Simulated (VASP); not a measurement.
LuCuAs2:

```xyz
8
Lattice="3.8262 0.0000 0.0000 0.0000 3.8262 0.0000 0.0000 0.0000 9.7365" Properties=species:S:1:pos:R:3 pbc="T T T"
Lu    1.9131    0.0000    2.2879
Lu    0.0000    1.9131    7.4486
As    0.0000    1.9131    3.2762
As    1.9131    0.0000    6.4603
As    1.9131    1.9131    0.0000
As    0.0000    0.0000    0.0000
Cu    1.9131    1.9131    4.8682
Cu    0.0000    0.0000    4.8682
```

The cell comes from a database or a generator and needn't be the stable form of this composition.

| Quantity | Value |
| --- | --- |
| Program | VASP 6.6.1 |
| Task | relaxation of cell and atoms |
| Functional | r2SCAN |
| Dispersion | D3(BJ) |
| Potentials or basis | VASP PAW PBE potentials, release 64 (Lu, As, Cu) |
| Cutoff | 600 eV |
| k mesh | 5 × 5 × 3 |
| Occupations | gaussian, width 0.05 eV |
| Spin | no spin polarisation |

At the start: pressure -0.9 GPa; volume 17.82 Å³/atom.

Q: How do energy, volume and symmetry change on relaxing?

A: Over 8 steps the energy falls by 2.4 meV/atom and the volume is 17.65 Å³/atom (-0.9 %); space group P4/nmm (No. 129, to 0.05 Å).

Step by step:
```csv
step,energy change (eV),largest force (eV/Å),pressure (GPa),volume (Å³)
1,0.0000,0.3175,-0.91,142.54
2,-0.0157,0.1392,0.55,140.46
3,-0.0157,0.1366,0.56,140.44
4,-0.0191,0.0280,-0.11,141.21
5,-0.0191,0.0301,-0.02,141.11
6,-0.0191,0.0337,0.02,141.08
7,-0.0194,0.0260,-0.02,141.13
8,-0.0196,0.0160,-0.08,141.21
```

Final structure:
```yaml
crystal:
  lattice:
    - [3.82870, 0.00000, 0.00000]
    - [0.00000, 3.82870, 0.00000]
    - [0.00000, 0.00000, 9.63302]
  atoms:
    - { symbol: Lu, position: [0.50000, 0.00000, 0.23208] }
    - { symbol: Lu, position: [0.00000, 0.50000, 0.76792] }
    - { symbol: As, position: [0.00000, 0.50000, 0.33637] }
    - { symbol: As, position: [0.50000, 0.00000, 0.66363] }
    - { symbol: As, position: [0.50000, 0.50000, 0.00000] }
    - { symbol: As, position: [0.00000, 0.00000, 0.00000] }
    - { symbol: Cu, position: [0.50000, 0.50000, 0.50000] }
    - { symbol: Cu, position: [0.00000, 0.00000, 0.50000] }
```

Caveat: the PAW data sets were made with another functional, which shifts forces and pressure a little; pairwise dispersion overbinds metals, which lowers pressure and volume.

The r2SCAN+D3(BJ) cell relaxation behind this (8 atoms in its input) took 23 min of wall time on one MPI rank of Intel Xeon 6975P-C (Granite Rapids). Command: `mpirun -np 1 vasp_std > vasp.out`. The host was shared, so the time is rough.
